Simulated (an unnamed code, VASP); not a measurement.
# Cross-check of SnSe2 between VASP and the unnamed code, part 2 of 2

One calculation is typed for both programs; each brings its own data sets. How far apart do they land? The cell is taken from a series of runs on this material, whose earlier steps may have relaxed, scaled, displaced or heated it; both programs get it as it stands.

VASP 6.6.1 and the unnamed code.

So far: Set-up; VASP: zone-centre phonons, PBEsol with D3(BJ).

### 3. The unnamed code: zone-centre phonons, PBEsol with D3(BJ)

Level of this step: the unnamed code beside VASP: Kohn-Sham DFT, plane waves, PBEsol with D3(BJ) (unnamed code).

The unnamed code runs on its PAW soft_1 files.

The same cell, functional and mesh now go to the unnamed code, which takes its cutoff from its data sets.

input.yaml

```yaml
crystal:
  lattice:
    - [3.8155083204, 0.0, 0.0]
    - [-1.9077541602, 3.3043271338, 0.0]
    - [0.0, 0.0, 6.0307448826]
  atoms:
    - { symbol: Se, position: [0.3333333333, 0.6666666667, 0.2631106011] }
    - { symbol: Se, position: [0.6666666667, 0.3333333333, 0.7368893989] }
    - { symbol: Sn, position: [0.0, 0.0, 0.0] }
kpoints:
  mp_grid: { grid: [12, 12, 6] }
hamiltonian:
  xc: pbesol
  dispersion: d3bj
  pseudopotentials: { kind: paw, paw: { folder: soft_1 }, xc_functional: pbe }
scf:
  occupations: { method: fixed }
output:
  eigenvalues: true
phonons:
  method: dfpt
```

Started as:

```bash
$ dft run input.yaml --threads 4 --pin off --max-ram 10240MiB --backend cpu --events-out ev --progress --plain --runs-dir out
```

Numbers of over 12 decimals in the logs are rounded to 6 here.

The program printed:

```text
Engine: dft, aarch64-unknown-linux-gnu
Pseudopotentials: kind: paw
Pseudopotential: Se, paw, valence charge 16, recommended cutoff 420 eV (normal), soft_1/Se.paw
Pseudopotential: Sn, paw, valence charge 14, recommended cutoff 420 eV (normal), soft_1/Sn.paw
Functional definition: PBEsol
  exchange = pbesol_x
  correlation = pbesol_c
Crystal: 3 atoms, lattice volume = 76.034 Å³
Basis set: ecut = 420 eV, 1461 PW (Γ), exchange–correlation on 54×54×90 points (8 copies of the dense FFT grid, shifted against one another)
Bands: 28, of which v1, the nominal top of the filled ones, is band 23 counted from 1 (22 counted from 0)
Symmetry: 12 space group operations
k-points: 242 of 864 (irreducible under 2 space group operations, time reversal used)
Non-local potential: Se, projectors of the file, l = 0: 2, l = 1: 2, l = 2: 3, l = 3: 1
Non-local potential: Sn, projectors of the file, l = 0: 2, l = 1: 2, l = 2: 2, l = 3: 1
PAW form: soft (Blöchl's): semilocal exchange-correlation on the pseudo side does not see the compensation charge
PAW frozen core: Se, regenerated for the run's functional, and the local potential with it (the file was generated under x = pbe(κ = 0.804, μ = 0.219515), c = pbe(β = 0.066725))
PAW frozen core: Sn, regenerated for the run's functional, and the local potential with it (the file was generated under x = pbe(κ = 0.804, μ = 0.219515), c = pbe(β = 0.066725))
PAW one-centre angular grid: Se, 590 points (default); XC on 64 Gauss nodes
PAW one-centre angular grid: Sn, 590 points (default); XC on 64 Gauss nodes
Initial density: superposition of atomic densities (chi_scale 0.1, normalization cell, long waves kept (reshape's long-wave potential 0.09 eV rms))
Initial wavefunctions: pseudopotential atomic-orbital guess
Functional: x = pbesol(κ = 0.804, μ = 0.123457), c = pbesol(β = 0.046)
SCF iter   1: F=—  HF=-16800.748497 eV  |F-HF|=—  |Δ(HF+E_count)|=         —  Δρ=3.23e-2  dr2=1.69e0  ethr=3.10e-3  ⟨swp⟩=5.0  Hψ=24758  notcnv=0  defer=697
preconditioner: auto → Resta (q_TF=auto, 2.509 Å⁻¹)  ε∞=4.0  [insulator: Δε(μ)=0.228 eV  Ē_g=9.810 eV  n_scr=22 (ndim 8)  ℏωp=17.0 eV  f_vac=0.024  ε∞_Penn≈4.0]
SCF iter   2: F=—  HF=-16800.369662 eV  |F-HF|=—  |Δ(HF+E_count)|=   3.79e-1  Δρ=1.58e-2  dr2=2.30e-1  ethr=3.10e-3  ⟨swp⟩=2.0  Hψ=9767  notcnv=0  defer=288
SCF iter   3: F=—  HF=-16800.309802 eV  |F-HF|=—  |Δ(HF+E_count)|=   5.99e-2  Δρ=5.05e-3  dr2=1.50e-2  ethr=4.99e-4  ⟨swp⟩=2.0  Hψ=8149  notcnv=0  defer=693
SCF iter   4: F=—  HF=-16800.307788 eV  |F-HF|=—  |Δ(HF+E_count)|=   2.01e-3  Δρ=1.04e-3  dr2=1.24e-3  ethr=3.27e-5  ⟨swp⟩=2.0  Hψ=12595  notcnv=0  defer=722
SCF iter   5: F=—  HF=-16800.307742 eV  |F-HF|=—  |Δ(HF+E_count)|=   4.62e-5  Δρ=4.48e-4  dr2=1.63e-4  ethr=2.69e-6  ⟨swp⟩=2.0  Hψ=12588  notcnv=0  defer=722
SCF iter   6: F=—  HF=-16800.307897 eV  |F-HF|=—  |Δ(HF+E_count)|=   1.55e-4  Δρ=1.23e-4  dr2=1.42e-5  ethr=3.55e-7  ⟨swp⟩=3.0  Hψ=12550  notcnv=0  defer=713
SCF iter   7: F=—  HF=-16800.307914 eV  |F-HF|=—  |Δ(HF+E_count)|=   1.72e-5  Δρ=3.53e-5  dr2=9.54e-7  ethr=3.08e-8  ⟨swp⟩=2.0  Hψ=9770  notcnv=0  defer=242
SCF iter   8: F=—  HF=-16800.307916 eV  |F-HF|=—  |Δ(HF+E_count)|=   1.79e-6  Δρ=6.51e-6  dr2=7.70e-8  ethr=2.07e-9  ⟨swp⟩=2.0  Hψ=8712  notcnv=0  defer=242
SCF iter   9: F=—  HF=-16800.307916 eV  |F-HF|=—  |Δ(HF+E_count)|=   8.44e-8  Δρ=2.46e-6  dr2=6.14e-9  ethr=1.67e-10  ⟨swp⟩=2.0  Hψ=8224  notcnv=0  defer=242
SCF iter  10: F=—  HF=-16800.307916 eV  |F-HF|=—  |Δ(HF+E_count)|=   6.62e-9  Δρ=5.78e-7  dr2=2.04e-10  ethr=1.33e-11  ⟨swp⟩=2.0  Hψ=12070  notcnv=0  defer=242
SCF iter  11: F=-16800.307916 eV  HF=-16800.307916 eV  |F-HF|=1.46e-11  |Δ(HF+E_count)|=  1.13e-10  Δρ=1.57e-7  dr2=1.47e-11  ethr=1.00e-12  ⟨swp⟩=12.9  Hψ=44669  notcnv=0
SCF 1 converged in 11 iterations: F = -16800.307916 eV  dr2 = 1.47e-11
  greatest PAW one-centre occupation: 1.000 electrons in one spin orbital (limit 2), on the Se atom at site 1 (counted from 0), in its partial waves of l = 2
DFPT response loops at Γ: preconditioner auto → Resta (q_TF=auto, 2.509 Å⁻¹)  ε∞=13.1 (no band partly filled); β = 1.00, the filter's whole step (`scf.mixing.beta` (0.50) is not read by the response loops at its default; to damp them type it under 1.00, their step now; it binds the ground state too); Broyden in place of MSR1
SCF converged after 11 iterations
Free energy (F): -16800.307916 eV
Harris-Foulkes:  -16800.307916 eV  (|F-HF|=1.46e-11)
Internal energy: -16800.307916 eV  (E = F + TS)
E sigma→0 (E₀):  -16800.307916 eV
Fermi energy:    8.142925 eV
--- Per-component energies (eV) ---
  E_band       = -864.260850
  E_kinetic    = 390.394950
  E_local      = -6483.131588  (includes V_loc(G=0)·N_el)
  E_nonlocal   = -558.281758
  E_hartree    = 3376.340322
  E_xc         = -293.337317
  E_vxc        = -260.550433  (∫ρ·V_xc dr)
  E_paw        = -8470.679342  (= ΣΔE_a)
  E_vpaw       = -705.372220  (= ΣTr[D̂ρ^β])
  E_aug_tail   = -0.000468  (compensation charges beyond the density's cutoff)
  E_ewald      = -4762.913137
  E_disp       = -1.001320  (pairwise vdW)
  E_core_change = 2.301743  (= ΣΔE_core)
  E_smearing   = -0.000000  (= −TS)
  E_closure    = 0.000000  (closes the sum)
  Σ components = -16800.307916   (vs F -16800.307916, Δ=0.00e0)
--- Band table (eV; the first three rows and the last of 242) ---
  k-point 0: bands = [... 19 lower, 7.4364, 7.6322, 7.6322, 8.0023, 8.8703, 10.9961, 12.6318, 12.6318, ... 1 higher]
  k-point 1: bands = [... 19 lower, 7.3767, 7.3767, 7.7142, 7.7142, 9.5274, 10.9979, 12.5346, 12.5346, ... 1 higher]
  k-point 2: bands = [... 19 lower, 7.3077, 7.3077, 7.8292, 7.8292, 10.2273, 10.9621, 12.3508, 12.3508, ... 1 higher]
  k-point 241: bands = [... 19 lower, 4.2541, 5.0166, 7.3942, 7.5063, 10.1367, 12.2752, 12.9708, 13.8114, ... 1 higher]
--- Phonons (Γ-DFPT): 4 representative perturbations + reference, on 242 of 864 k-points (Σ response iterations 12) ---
  k mesh reduced under 2 symmetry operations, with k and −k counted as one. Each operation leaves every solved perturbation unchanged. A smaller set is not used because it would not reduce the number of displacements times k-points to solve
  ASR residual: 8.332e-5 → 0.000e0 eV/Å²; symmetrization residual: 2.000e-5 eV/Å²
  pairwise dispersion correction: d3bj (s6 = 1.0, s8 = 2.9491, a1 = 0.4466, a2_bohr = 6.1742), with the weights of each atom's references fixed at the reference crystal's, and the forces and stress that the weights' published response gives there kept as a pressure on the atom's counted neighbours (hamiltonian.dispersion)
  ASR residual per site (eV/Å²): 2.77e-5 2.77e-5 8.33e-5
  Γ frequencies (cm⁻¹): 0.00 0.00 0.00 121.97 121.97 144.39 144.39 180.28 242.83
  non-analytic LO–TO correction: not included (Born effective charges unavailable; polar crystals: no LO–TO splitting at Γ)
```

The job ended after 51 s (4 threads of Arm Neoverse V2, shared host; peak memory 1.8 GiB).

In the SCF lines HF is the Harris–Foulkes energy and dr2 the Hartree energy of the density residual, in eV; the loop may stop once dr2 is under the threshold and the program's other checks hold. Hψ counts applications of the Hamiltonian.

### 4. Comparison

Known differences besides the potentials themselves: fixed occupations in the unnamed code, narrow Gaussian smearing in VASP; the data sets hold 46 valence electrons in the unnamed code (on its PAW soft_1 files) and 26 in VASP; the cutoff is 420 eV in the unnamed code and 500 eV in VASP; the unnamed code makes its cores anew for this functional, VASP keeps those of its PBE data sets; the unnamed code takes the dispersion share of the force constants at frozen C6 weights, VASP differentiates the full forces; VASP uses finite displacements, the unnamed code perturbation theory. Total energies have different zeros and are not compared.

Compared:

```
                  quantity  unnamed  VASP  difference
optical mode 1 to 2 (cm⁻¹)   122.0  122.3     -0.27 %
optical mode 3 to 4 (cm⁻¹)   144.4  145.1     -0.46 %
     optical mode 5 (cm⁻¹)   180.3  180.7     -0.24 %
     optical mode 6 (cm⁻¹)   242.8  243.9     -0.45 %
```

Modes are paired by rising frequency, not by their patterns, so a pair may set unlike modes beside each other; they are those without the splitting of longitudinal modes.

### 5. Results

```yaml
r_m_s_difference_of_the_optical_zone_centre_modes_each_program_s_sorted_by_frequency_zone_centre_phonons_pbesol_with_d3_bj: 0.65 cm⁻¹
```

**Reading.** The r.m.s. difference of the optical zone-centre modes, each program's sorted by frequency is 0.65 cm⁻¹ (zone-centre phonons, PBEsol with D3(BJ)). The data sets hold unlike numbers of valence electrons (46 in the unnamed code and 26 in VASP), so part of the differences may come from the potentials. Such differences can come from data sets, numerical settings and the points named under the comparisons, not from the functional's error against experiment.

[Lines on the potential files, build, host, timing and source positions are cut from VASP's logs without a mark.]

[Logs are printed without paths, hosts, clocks, repeated set-up lines and the standing remarks that a program may print on its own settings, such as how far it seeks lower states.]

[Hosts, paths, dates, database ids (printed as entryN), source tags and the programs' standing remarks are cut or masked in the printed files.]

[VASP runs that did not converge can be left out without a line of their own.]
